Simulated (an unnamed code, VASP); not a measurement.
# BaS: VASP beside the unnamed code

Aim: how closely do two programs agree when they are given the same cell, functional and k mesh? The cell is taken from a series of VASP runs on this material, whose earlier steps may have relaxed, scaled or displaced it; both programs get it as it stands. Other levels of theory on this material are compared in a session of their own.

Program: the unnamed code. Level of theory: plane waves, with VASP 6.6.1 beside it; band structure at PBE, spin-orbit coupling. Results are calculated unless marked as measured.

## (1) The structure

Symmetry: Fm-3m, No. 225, cubic system. Conventional cell: a = 6.388 Å, b = 6.388 Å, c = 6.388 Å, α = 90.00°, β = 90.00°, γ = 90.00°. Nearest to Ba lie 6 S at 3.19 Å. Nearest to S lie 6 Ba at 3.19 Å. Farther neighbours and most contacts between anions are not listed.

Coordinates:

```cif
data_structure
_symmetry_space_group_name_H-M 'P 1'
_symmetry_Int_Tables_number 1
_cell_length_a 4.5166
_cell_length_b 4.5166
_cell_length_c 4.5166
_cell_angle_alpha 60.000
_cell_angle_beta 60.000
_cell_angle_gamma 60.000
_cell_volume 65.15
loop_
_atom_site_label
_atom_site_type_symbol
_atom_site_fract_x
_atom_site_fract_y
_atom_site_fract_z
_atom_site_occupancy
Ba1 Ba 0.00000 0.00000 0.00000 1
S2 S 0.50000 0.50000 0.50000 1
```

## (2) VASP: band structure, PBE, spin-orbit coupling

The same path points are solved in both programs, so levels can be compared one by one.

Lines of VASP's logs that name or quote its potential files are left out.

INCAR

```
SYSTEM = BaS
PREC = Accurate
ENCUT = 400
EDIFF = 1E-06
NELM = 100
ISMEAR = 0
SIGMA = 0.02
LREAL = .FALSE.
ALGO = Normal
GGA = PE
LNONCOLLINEAR = .TRUE.
MAGMOM = 0 0 0 0 0 0
NBANDS = 28
GGA_COMPAT = .FALSE.
LASPH = .TRUE.
LSORBIT = .TRUE.
LORBIT = 11
LWAVE = .FALSE.
LCHARG = .FALSE.
KPAR = 4
ISIF = 2
```

POSCAR

```
BaS
1.0
    0.0000000000      3.1937500000      3.1937500000
    3.1937500000      0.0000000000      3.1937500000
    3.1937500000      3.1937500000      0.0000000000
Ba S
1 1
Direct
    0.0000000000      0.0000000000      0.0000000000
    0.5000000000      0.5000000000      0.5000000000
```

KPOINTS

```
Automatic mesh
0
Gamma
8 8 8
0 0 0
```

KPOINTS_OPT

```
Line mode
16
Line-mode
Reciprocal
  0.00000000   0.00000000   0.00000000 GAMMA
  0.50000000   0.00000000   0.50000000 X

  0.50000000   0.00000000   0.50000000 X
  0.50000000   0.25000000   0.75000000 W

  0.50000000   0.25000000   0.75000000 W
  0.37500000   0.37500000   0.75000000 K

  0.37500000   0.37500000   0.75000000 K
  0.00000000   0.00000000   0.00000000 GAMMA

  0.00000000   0.00000000   0.00000000 GAMMA
  0.50000000   0.50000000   0.50000000 L

  0.50000000   0.50000000   0.50000000 L
  0.62500000   0.25000000   0.62500000 U

  0.62500000   0.25000000   0.62500000 U
  0.50000000   0.25000000   0.75000000 W

  0.50000000   0.25000000   0.75000000 W
  0.50000000   0.50000000   0.50000000 L

  0.50000000   0.50000000   0.50000000 L
  0.37500000   0.37500000   0.75000000 K

  0.62500000   0.25000000   0.62500000 U
  0.50000000   0.00000000   0.50000000 X
```

The projector-augmented-wave data sets are Ba_sv and S (PBE family, release 64).

Command:

```sh
$ mpirun -np 4 vasp_ncl
```

Numbers of over 12 decimals in the logs are rounded to 6 here.

What it wrote:

```text
[banner, memory and clock lines left out]
running    4 mpi-ranks, on    1 nodes
 distrk:  each k-point on    1 cores,    4 groups
 distr:  one band on    1 cores,    1 groups

 POSCAR found type information on POSCAR BaS
 POSCAR found :  2 types and       2 ions
 LDA part: xc-table for (Slater+PW92), standard interpolation
 POSCAR, INCAR and KPOINTS ok, starting setup
 FFT: planning ... GRIDC
 FFT: planning ... GRID_SOFT
 FFT: planning ... GRID
 WAVECAR not read
 entering main loop
       N       E                     dE             d eps       ncg     rms          rms(c)
DAV:   1     0.825103094232E+02    0.82510E+02   -0.57857E+03  1624   0.804E+02
DAV:   2    -0.516558403743E+01   -0.87676E+02   -0.81402E+02  2176   0.178E+02
DAV:   3    -0.107172354672E+02   -0.55517E+01   -0.55060E+01  2264   0.450E+01
DAV:   4    -0.108601086751E+02   -0.14287E+00   -0.14271E+00  2340   0.659E+00
DAV:   5    -0.108614570789E+02   -0.13484E-02   -0.13482E-02  2120   0.597E-01    0.480E+00
DAV:   6    -0.103588202292E+02    0.50264E+00   -0.77508E-01  2060   0.573E+00    0.355E+00
DAV:   7    -0.103646539739E+02   -0.58337E-02   -0.26636E-01  2048   0.287E+00    0.181E+00
DAV:   8    -0.103780316598E+02   -0.13378E-01   -0.32422E-02  1784   0.121E+00    0.451E-01
DAV:   9    -0.103784923654E+02   -0.46071E-03   -0.59749E-03  2008   0.598E-01    0.226E-01
DAV:  10    -0.103789259531E+02   -0.43359E-03   -0.14045E-03  2008   0.198E-01    0.977E-02
DAV:  11    -0.103792435251E+02   -0.31757E-03   -0.25807E-04  1756   0.103E-01    0.322E-02
DAV:  12    -0.103793012332E+02   -0.57708E-04   -0.72323E-05  1868   0.553E-02    0.132E-02
DAV:  13    -0.103793036420E+02   -0.24088E-05   -0.30598E-06  2048   0.123E-02    0.471E-03
DAV:  14    -0.103793039163E+02   -0.27431E-06   -0.92323E-07  1528   0.617E-03
   1 F= -.10379304E+02 E0= -.10379304E+02  d E =-.231032E-40  mag=     0.0000     0.0000     0.0000
 Start KPOINTS_OPT (optional k-point list driver)
k-point batch [1-29\160]
       N       E                     dE             ncg
DAV:   1    -0.894587285712E+03   -0.96503E+04     1624
DAV:   2    -0.331928933323E+04   -0.24247E+04     2212
DAV:   3    -0.346954073022E+04   -0.15025E+03     2132
DAV:   4    -0.347334664197E+04   -0.38059E+01     2444
DAV:   5    -0.347338956349E+04   -0.42922E-01     2044
DAV:   6    -0.347339070691E+04   -0.11434E-02     2204
DAV:   7    -0.347339073844E+04   -0.31530E-04     1904
DAV:   8    -0.347339073968E+04   -0.12419E-05     1512
DAV:   9    -0.347339073974E+04   -0.59951E-07     1280
[...]
k-point batch [146-160\160]
       N       E                     dE             ncg
DAV:   1     0.521145530647E+04   -0.70454E+04      840
DAV:   2     0.398272306991E+04   -0.12287E+04     1176
DAV:   3     0.391188548324E+04   -0.70838E+02     1096
DAV:   4     0.391027969847E+04   -0.16058E+01     1240
DAV:   5     0.391024787159E+04   -0.31827E-01     1052
DAV:   6     0.391024680704E+04   -0.10645E-02     1176
DAV:   7     0.391024676923E+04   -0.37813E-04     1004
DAV:   8     0.391024676769E+04   -0.15424E-05      976
DAV:   9     0.391024676763E+04   -0.60423E-07      716
```

OUTCAR, selected parts (step 2):

```text
ion  position               nearest neighbor table
   1  0.000  0.000  0.000-   2 3.19   2 3.19   2 3.19   2 3.19   2 3.19   2 3.19
   2  0.500  0.500  0.500-   1 3.19   1 3.19   1 3.19   1 3.19   1 3.19   1 3.19

  LATTYP: Found a face centered cubic cell.
 ALAT       =     6.3875000000

 Subroutine GETGRP returns: Found 48 space group operations
 (whereof 48 operations were pure point group operations)

The static configuration has the point symmetry O_h .

 Found     29 irreducible k-points:

   k-points           NKPTS =     29   k-points in BZ     NKDIM =     29   number of bands    NBANDS=     28

   dimension x,y,z NGX =    30 NGY =   30 NGZ =   30
   dimension x,y,z NGXF=    60 NGYF=   60 NGZF=   60

   ENCUT  =  400.0 eV  29.40 Ry    5.42 a.u.   7.37  7.37  7.37*2*pi/ulx,y,z

   NELECT =      16.0000    total number of electrons

 k-points in reciprocal lattice and weights: Automatic mesh
   0.00000000  0.00000000  0.00000000       0.002
   0.12500000  0.00000000  0.00000000       0.016
   0.25000000  0.00000000  0.00000000       0.016
   0.37500000  0.00000000  0.00000000       0.016
   0.50000000  0.00000000  0.00000000       0.008
   0.12500000  0.12500000  0.00000000       0.012
   0.25000000  0.12500000  0.00000000       0.047
   0.37500000  0.12500000  0.00000000       0.047
   0.50000000  0.12500000  0.00000000       0.047
[...]
-0.37500000  0.50000000  0.12500000       0.023
  -0.25000000  0.50000000  0.25000000       0.012

 average (electrostatic) potential at core
       1 -36.7248       2 -87.6804

 E-fermi :   1.6847

 k-point     1 :       0.0000    0.0000    0.0000
  band No.  band energies     occupation
    ...
     12       1.3587      1.00000
     13       1.5019      1.00000
     14       1.5019      1.00000
     15       1.5019      1.00000
     16       1.5019      1.00000
     17       5.0500      0.00000
     18       5.0500      0.00000
     19       5.2948      0.00000
     20       5.2948      0.00000
     21       5.2948      0.00000
    ...

 k-point     2 :       0.1250    0.0000    0.0000
  band No.  band energies     occupation
    ...
     12       1.0277      1.00000
     13       1.2201      1.00000
     14       1.2201      1.00000
     15       1.2837      1.00000
     16       1.2837      1.00000
     17       5.3106      0.00000
     18       5.3106      0.00000
     19       5.5324      0.00000
     20       5.5324      0.00000
     21       5.5726      0.00000
    ...

 k-point     3 :       0.2500    0.0000    0.0000
  band No.  band energies     occupation
    ...
     12       0.3024      1.00000
     13       0.8014      1.00000
     14       0.8014      1.00000
     15       0.8545      1.00000
     16       0.8545      1.00000
     17       5.5500      0.00000
     18       5.5500      0.00000
     19       6.1887      0.00000
     20       6.1887      0.00000
     21       6.2216      0.00000
    ...

  Total        0.5754999      0.5754999      0.5754999      0.0000000     -0.0000000     -0.0000000
  in kB       14.1521711     14.1521711     14.1521711      0.0000000     -0.0000000     -0.0000000
  external PRESSURE =      14.1521711 kB  Pullay stress =       0.0000000 kB

  energy-cutoff  :      400.00
  volume of cell :       65.15
      direct lattice vectors                 reciprocal lattice vectors
     0.000000000  3.193750000  3.193750000    -0.156555773  0.156555773  0.156555773
     3.193750000  0.000000000  3.193750000     0.156555773 -0.156555773  0.156555773
     3.193750000  3.193750000  0.000000000     0.156555773  0.156555773 -0.156555773

 POSITION                                       TOTAL-FORCE (eV/Angst)
 -----------------------------------------------------------------------------------
      0.00000      0.00000      0.00000        -0.000000     -0.000000     -0.000000
      3.19375      3.19375      3.19375         0.000000      0.000000      0.000000
 -----------------------------------------------------------------------------------
    total drift:                                0.000000      0.000000      0.000000

  FREE ENERGIE OF THE ION-ELECTRON SYSTEM (eV)
  ---------------------------------------------------
  free  energy   TOTEN  =       -10.3793039163 eV

  energy  without entropy=      -10.3793039163  energy(sigma->0) =      -10.37930392

 Spin-Orbit-Coupling matrix elements
 Ion:    1  E_soc:     -0.3889619
 Ion:    2  E_soc:     -0.0023875

 total charge
# of ion       s       p       d       tot
------------------------------------------
    1        2.011   5.618   0.278   7.906
    2        1.321   2.428   0.000   3.749
--------------------------------------------------
tot          3.332   8.046   0.278  11.656

 magnetization (x)
# of ion       s       p       d       tot
------------------------------------------
    1        0.000   0.000  -0.000   0.000
    2        0.000  -0.000   0.000  -0.000
--------------------------------------------------
tot          0.000  -0.000  -0.000   0.000

 magnetization (y)
# of ion       s       p       d       tot
------------------------------------------
    1        0.000   0.000   0.000   0.000
    2        0.000   0.000   0.000   0.000
--------------------------------------------------
tot          0.000   0.000   0.000   0.000

 magnetization (z)
# of ion       s       p       d       tot
------------------------------------------
    1        0.000  -0.000   0.000   0.000
    2        0.000   0.000   0.000   0.000
--------------------------------------------------
tot          0.000   0.000   0.000   0.000

[... 3 further parts left out ...]
```

The run ends at a pressure of 1.42 GPa.

(Continued in part 2 of 2.)

[Lines on the potential files, build, host, timing and source positions are cut from VASP's logs without a mark.]

[Logs are printed without paths, hosts, clocks, repeated set-up lines and the standing remarks that a program may print on its own settings, such as how far it seeks lower states.]

[Hosts, paths, dates, database ids (printed as entryN), source tags and the programs' standing remarks are cut or masked in the printed files.]
